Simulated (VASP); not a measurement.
# Ta3Ru2 (P4/mmm) in VASP: a series of runs, part 3 of 3

VASP 6.6.1. Earlier steps stand in the parts before.

### Step 5. Single point, PBEsol (strain +0.000 along x and y, -0.015 along z)

Input file INCAR:

```
SYSTEM = Ta3Ru2
PREC     = Accurate       ! precision mode
ENCUT    = 520            ! plane-wave cutoff, eV
EDIFF    = 1E-7           ! SCF threshold, eV
ISMEAR   = 0              ! smearing method
SIGMA    = 0.15           ! smearing width, eV
LREAL    = .FALSE.        ! projectors in reciprocal space
LASPH    = .TRUE.         ! aspherical terms in the spheres
NELM     = 60             ! most SCF steps
ALGO     = Fast           ! electronic algorithm
ISIF     = 2              ! what is computed and relaxed
LWAVE    = .FALSE.        ! write WAVECAR
LCHARG   = .TRUE.         ! write CHGCAR
GGA      = PS             ! functional
LELF     = .TRUE.         ! ELF
LVHAR    = .TRUE.       
NBANDS   = 72             ! bands
```

Input file KPOINTS:

```
Automatic mesh
0
G
  12 12 4
  0 0 0
```

Input file POSCAR:

```
Ta3Ru2
1.0
    3.1889496264      0.0000000000      0.0000000000
    0.0000000000      3.1889496264      0.0000000000
    0.0000000000      0.0000000000     15.4013646705
Ta Ru
6 4
Direct
    0.0000000000      0.0000000000      0.8952061979
    0.0000000000      0.0000000000      0.1047938021
    0.0000000000      0.0000000000      0.3047524220
    0.0000000000      0.0000000000      0.5000000000
    0.0000000000      0.0000000000      0.6952475780
    0.5000000000      0.5000000000      0.0000000000
    0.5000000000      0.5000000000      0.2087687761
    0.5000000000      0.5000000000      0.4025919502
    0.5000000000      0.5000000000      0.5974080498
    0.5000000000      0.5000000000      0.7912312239
```

Potentials or basis: VASP PAW PBE potentials, release 64 (Ta_pv, Ru_pv).

Run with:

```console
cat potpaw_PBE.64/Ta_pv/POTCAR potpaw_PBE.64/Ru_pv/POTCAR > POTCAR
mpirun -np 1 vasp_std > vasp.out
```

OUTCAR:

```text
SYSTEM = Ta3Ru2
   PREC = Accurate
   ENCUT = 520
   EDIFF = 1E-7
   ISMEAR = 0
   LREAL = .FALSE.
   LASPH = .TRUE.
   NELM = 60
   ISIF = 2
   GGA = PS

 ion  position               nearest neighbor table
   1  0.000  0.000  0.895-  10 2.77  10 2.77  10 2.77  10 2.77   6 2.77   6 2.77   6 2.77   6 2.77
                             5 3.08   2 3.23
   2  0.000  0.000  0.105-   7 2.77   7 2.77   7 2.77   7 2.77   6 2.77   6 2.77   6 2.77   6 2.77
                             3 3.08   1 3.23
   3  0.000  0.000  0.305-   7 2.70   7 2.70   7 2.70   7 2.70   8 2.71   8 2.71   8 2.71   8 2.71
                             4 3.01   2 3.08
   4  0.000  0.000  0.500-   8 2.71   9 2.71   8 2.71   9 2.71   8 2.71   9 2.71   8 2.71   9 2.71
                             3 3.01   5 3.01
   5  0.000  0.000  0.695-  10 2.70  10 2.70  10 2.70  10 2.70   9 2.71   9 2.71   9 2.71   9 2.71
                             4 3.01   1 3.08
   6  0.500  0.500  0.000-   1 2.77   2 2.77   1 2.77   2 2.77   1 2.77   2 2.77   1 2.77   2 2.77
                             7 3.22  10 3.22
   7  0.500  0.500  0.209-   3 2.70   3 2.70   3 2.70   3 2.70   2 2.77   2 2.77   2 2.77   2 2.77
                             8 2.99   6 3.22
   8  0.500  0.500  0.403-   4 2.71   4 2.71   4 2.71   4 2.71   3 2.71   3 2.71   3 2.71   3 2.71
                             7 2.99   9 3.00
   9  0.500  0.500  0.597-   4 2.71   4 2.71   4 2.71   4 2.71   5 2.71   5 2.71   5 2.71   5 2.71
                            10 2.99   8 3.00
  10  0.500  0.500  0.791-   5 2.70   5 2.70   5 2.70   5 2.70   1 2.77   1 2.77   1 2.77   1 2.77
                             9 2.99   6 3.22

  LATTYP: Found a simple tetragonal cell.
 ALAT       =     3.1889496264
 C/A-ratio  =     4.8296042506

  Lattice vectors:

 A1 = (   3.1889496264,   0.0000000000,   0.0000000000)
 A2 = (   0.0000000000,   3.1889496264,   0.0000000000)
 A3 = (   0.0000000000,   0.0000000000,  15.4013646705)

Analysis of symmetry for initial positions (statically):
=====================================================================
 Subroutine PRICEL returns:
 Original cell was already a primitive cell.

 Routine SETGRP: Setting up the symmetry group for a
 simple tetragonal supercell.

 Subroutine GETGRP returns: Found 16 space group operations
 (whereof 16 operations were pure point group operations)
 out of a pool of 16 trial point group operations.

The static configuration has the point symmetry D_4h.

Analysis of symmetry for dynamics (positions and initial velocities):
=====================================================================
 Subroutine PRICEL returns:
 Original cell was already a primitive cell.

 Routine SETGRP: Setting up the symmetry group for a
 simple tetragonal supercell.

 Subroutine GETGRP returns: Found 16 space group operations
 (whereof 16 operations were pure point group operations)
 out of a pool of 16 trial point group operations.

The dynamic configuration has the point symmetry D_4h.

 Subroutine INISYM returns: Found 16 space group operations
 (whereof 16 operations are pure point group operations),
 and found     1 'primitive' translations

----------------------------------------------------------------------------------------

                                     Primitive cell

[... 89 lines left out ...]
   number of dos      NEDOS =    301   number of ions     NIONS =     10
   total plane-waves  NPLWV =  69120
   dimension x,y,z NGX =    24 NGY =   24 NGZ =  120
   dimension x,y,z NGXF=    48 NGYF=   48 NGZF=  240
   ions per type =               6   4
   NGX,Y,Z   is equivalent  to a cutoff of  12.51, 12.51, 12.95 a.u.
   NGXF,Y,Z  is equivalent  to a cutoff of  25.02, 25.02, 25.91 a.u.
 SYSTEM =  Ta3Ru2
   PREC   = accura    normal or accurate (medium, high low for compatibility)
   ISTART =      0    job   : 0-new  1-cont  2-samecut
   ICHARG =      2    charge: 1-file 2-atom 10-const
   ISPIN  =      1    spin polarized calculation?
   LNONCOLLINEAR =      F non collinear calculations
   LSORBIT =      F    spin-orbit coupling
   LASPH  =      T    aspherical Exc in radial PAW
   ENCUT  =  520.0 eV  38.22 Ry    6.18 a.u.   5.93  5.93 28.64*2*pi/ulx,y,z
   NELM   =     60;   NELMIN=  2; NELMDL= -5     # of ELM steps
   EDIFF  = 0.1E-06   stopping-criterion for ELM
   LREAL  =      F    real-space projection
   EDIFFG = 0.1E-05   stopping-criterion for IOM
   NSW    =      0    number of steps for IOM
   IBRION =     -1    ionic relax: 0-MD 1-quasi-New 2-CG
   NFREE  =      0    steps in history (QN), initial steepest desc. (CG)
   ISIF   =      2    stress and relaxation
   ISYM   =      2    0-nonsym 1-usesym 2-fastsym
   POTIM  = 0.5000    time-step for ionic-motion
   TEBEG  =    0.0;   TEEND  =   0.0 temperature during run
   PSTRESS=    0.0 pullay stress
   NELECT =     122.0000    total number of electrons
   NUPDOWN=      -1.0000    fix difference up-down
   EMIN   =  10.00;   EMAX   =-10.00  energy-range for DOS
   EFERMI =   0.00;   METHOD = LEGACY
   ISMEAR =     0;   SIGMA  =   0.15  broadening in eV -4-tet -1-fermi 0-gaus
   EFERMI_NEDOS =   21; number of points for ismear=-14 and -15
   IALGO  =     68    algorithm
   IMIX   =      4    mixing-type and parameters
     AMIX     =   0.40;   BMIX     =  1.00
     AMIX_MAG =   1.60;   BMIX_MAG =  1.00
  volume/ion in A,a.u.               =      15.66       105.69
  Fermi-wavevector in a.u.,A,eV,Ry     =   1.506295  2.846484 30.870579  2.268924
  Thomas-Fermi vector in A             =   2.617031
   LORBIT       =      0    0 simple, 1 ext, 2 COOP (PROOUT), +10 PAW based schemes
   GGA     = PS    functional components
   LHFCALC =     F    Hartree Fock is set to
   AEXX    =    0.0000 exact exchange contribution
   IVDW    =     0    specifies the selected vdW correction
   LEPSILON=     F    determine dielectric tensor
   LRPA    =     F    only Hartree local field effects (RPA)
 non-spin polarized calculation
 RMM-DIIS sequential band-by-band and
 Gauss-broadening in eV      SIGMA  =   0.15
  energy-cutoff  :      520.00
  volume of cell :      156.62
 maximum number of plane-waves:      4258
 NGX is ok and might be reduce to    24
   NGX = 11   NGY = 11   NGZ = 57

 number of electron     121.9999986 magnetization

 Free energy of the ion-electron system (eV)
  ---------------------------------------------------
  ext. energy  EPLUGINS =         0.00000000
  ---------------------------------------------------
  free energy    TOTEN  =      -118.58034376 eV

  energy without entropy =     -118.47812993  energy(sigma->0) =     -118.52923685

 E-fermi :   8.9211     XC(G=0): -13.4532

 val. band max:        8.9209044569   @ k =   0.5000   0.0000   0.0000
 cond. band min:       8.9220547951   @ k =   0.0833   0.0833   0.5000
 fundamental gap:      0.0011503382
 Fermi energy:         8.9210986613

 k-point     1 :       0.0000    0.0000    0.0000
  band No.  band energies     occupation
      1     -34.2914      2.00000
      2     -34.2186      2.00000
      3     -34.2186      2.00000
      4     -34.2111      2.00000
      5     -34.2026      2.00000
      6     -34.2026      2.00000
[... 1789 lines left out ...]
     71      11.2569      0.00000
     72      12.9196      0.00000

 [... further k-points ...]

------------------------ aborting loop because EDIFF is reached ----------------------------------------

  FORCE on cell =-STRESS in cart. coord.  units (eV):
  Direction    XX          YY          ZZ          XY          YZ          ZX
  --------------------------------------------------------------------------------------
  -------------------------------------------------------------------------------------
  Total        3.1372401      3.1372401      6.2905439      0.0000000     -0.0000000      0.0000000
  in kB       32.0925202     32.0925202     64.3493639      0.0000000     -0.0000000      0.0000000
  external PRESSURE =      42.8448014 kB  Pullay stress =       0.0000000 kB

 VOLUME and BASIS-vectors are now :
 -----------------------------------------------------------------------------
  energy-cutoff  :      520.00
  volume of cell :      156.62
      direct lattice vectors                 reciprocal lattice vectors
     3.188949626  0.000000000  0.000000000     0.313582877  0.000000000  0.000000000
     0.000000000  3.188949626  0.000000000     0.000000000  0.313582877  0.000000000
     0.000000000  0.000000000 15.401364670     0.000000000  0.000000000  0.064929311

 POSITION                                       TOTAL-FORCE (eV/Angst)
 -----------------------------------------------------------------------------------
      0.00000      0.00000     13.78740        -0.000000     -0.000000      0.017188
      0.00000      0.00000      1.61397         0.000000      0.000000     -0.017188
      0.00000      0.00000      4.69360         0.000000      0.000000      0.027353
      0.00000      0.00000      7.70068        -0.000000      0.000000      0.000000
      0.00000      0.00000     10.70776        -0.000000      0.000000     -0.027353
      1.59447      1.59447      0.00000        -0.000000      0.000000      0.000000
      1.59447      1.59447      3.21532        -0.000000     -0.000000     -0.061684
      1.59447      1.59447      6.20047        -0.000000     -0.000000      0.002612
      1.59447      1.59447      9.20090        -0.000000      0.000000     -0.002612
      1.59447      1.59447     12.18604        -0.000000      0.000000      0.061684
 -----------------------------------------------------------------------------------
    total drift:                                0.000000     -0.000000      0.000000

  FREE ENERGIE OF THE ION-ELECTRON SYSTEM (eV)
  ---------------------------------------------------
  free  energy   TOTEN  =      -118.5803437637 eV

  energy  without entropy=     -118.4781299307  energy(sigma->0) =     -118.52923685
```

Wall time 68 min (1 thread of Oxide Virtual Turin-like, shared host); peak memory 0.71 GiB.

Results:

```
Free energy            : -118.5803 eV
Pressure               : 4.3 GPa
Largest force          : 0.062 eV/Å
Band gap on the k mesh : zero (bands 61 and 62 overlap by 0.58 eV)
```

Forces on the atoms (eV/Å):
```
Ta   0.000  0.000  0.017
Ta   0.000  0.000 -0.017
Ta   0.000  0.000  0.027
Ta   0.000  0.000  0.000
Ta   0.000  0.000 -0.027
Ta   0.000  0.000  0.000
Ru   0.000  0.000 -0.062
Ru   0.000  0.000  0.003
Ru   0.000  0.000 -0.003
Ru   0.000  0.000  0.062
```

Levels at points of the mesh, in eV from the Fermi level:
| k point | band 58 | band 59 | band 60 | band 61 | band 62 | band 63 | band 64 | band 65 |
| --- | --- | --- | --- | --- | --- | --- | --- | --- |
| (0.00, 0.00, 0.00) | -1.48 | -1.35 | -0.17 | -0.17 | 0.50 | 0.51 | 0.51 | 0.53 |
| (0.50, 0.00, 0.00) | -0.28 | -0.23 | -0.10 | 0.00 | 0.04 | 0.09 | 0.16 | 0.18 |
| (0.50, 0.50, 0.00) | -0.58 | -0.47 | -0.41 | -0.30 | -0.30 | -0.25 | -0.07 | 0.08 |
| (0.00, 0.00, 0.50) | -1.60 | -0.52 | -0.12 | -0.12 | -0.11 | 0.14 | 0.14 | 0.82 |
| (0.50, 0.00, 0.50) | -0.84 | -0.78 | -0.66 | -0.17 | -0.04 | 0.10 | 0.20 | 0.96 |
| (0.50, 0.50, 0.50) | -0.41 | -0.30 | -0.30 | -0.25 | -0.08 | 0.07 | 0.13 | 0.13 |

Caveat: the cell differs from its parent crystal (strain +0.000 along x and y, -0.015 along z); the cell stands under pressure; the PAW data sets were made with another functional, which shifts forces and pressure a little; spin-orbit coupling is left out, which moves the levels of the heavy elements.

### Step 6. The runs side by side

```tsv
cell	further INCAR settings	gap on the mesh (eV)	pressure (GPa)	largest force (eV/Å)
a = 3.141, b = 3.141, c = 16.105 Å, 10 atoms	ALGO = Fast; EDIFF = 1e-06; NBANDS = 72	none	0.5	0.16
a = 3.285, b = 3.285, c = 16.105 Å, 10 atoms	ALGO = Fast; EDIFF = 1e-07; NBANDS = 72	none	-19.1	0.19
a = 3.141, b = 3.141, c = 15.636 Å, 10 atoms	ALGO = Fast; EDIFF = 1e-07; NBANDS = 72	none	8.7	0.14
a = 3.189, b = 3.189, c = 15.401 Å, 10 atoms	ALGO = Fast; EDIFF = 1e-07; NBANDS = 72	none	4.3	0.06
```

Alike in all rows: task single point; level PBEsol; potentials or basis VASP PAW PBE potentials, release 64 (Ta_pv, Ru_pv); no spin polarisation; k mesh 12 × 12 × 4; cutoff (eV) 520; smearing gaussian 0.15 eV.

Caveats: the PAW data sets were made with another functional, which shifts forces and pressure a little; spin-orbit coupling is left out, which moves the levels of the heavy elements; the cell stands under pressure (at least some runs); the cell stands under tension (at least some runs).

Absolute energies hang on the potentials; compare differences alone.
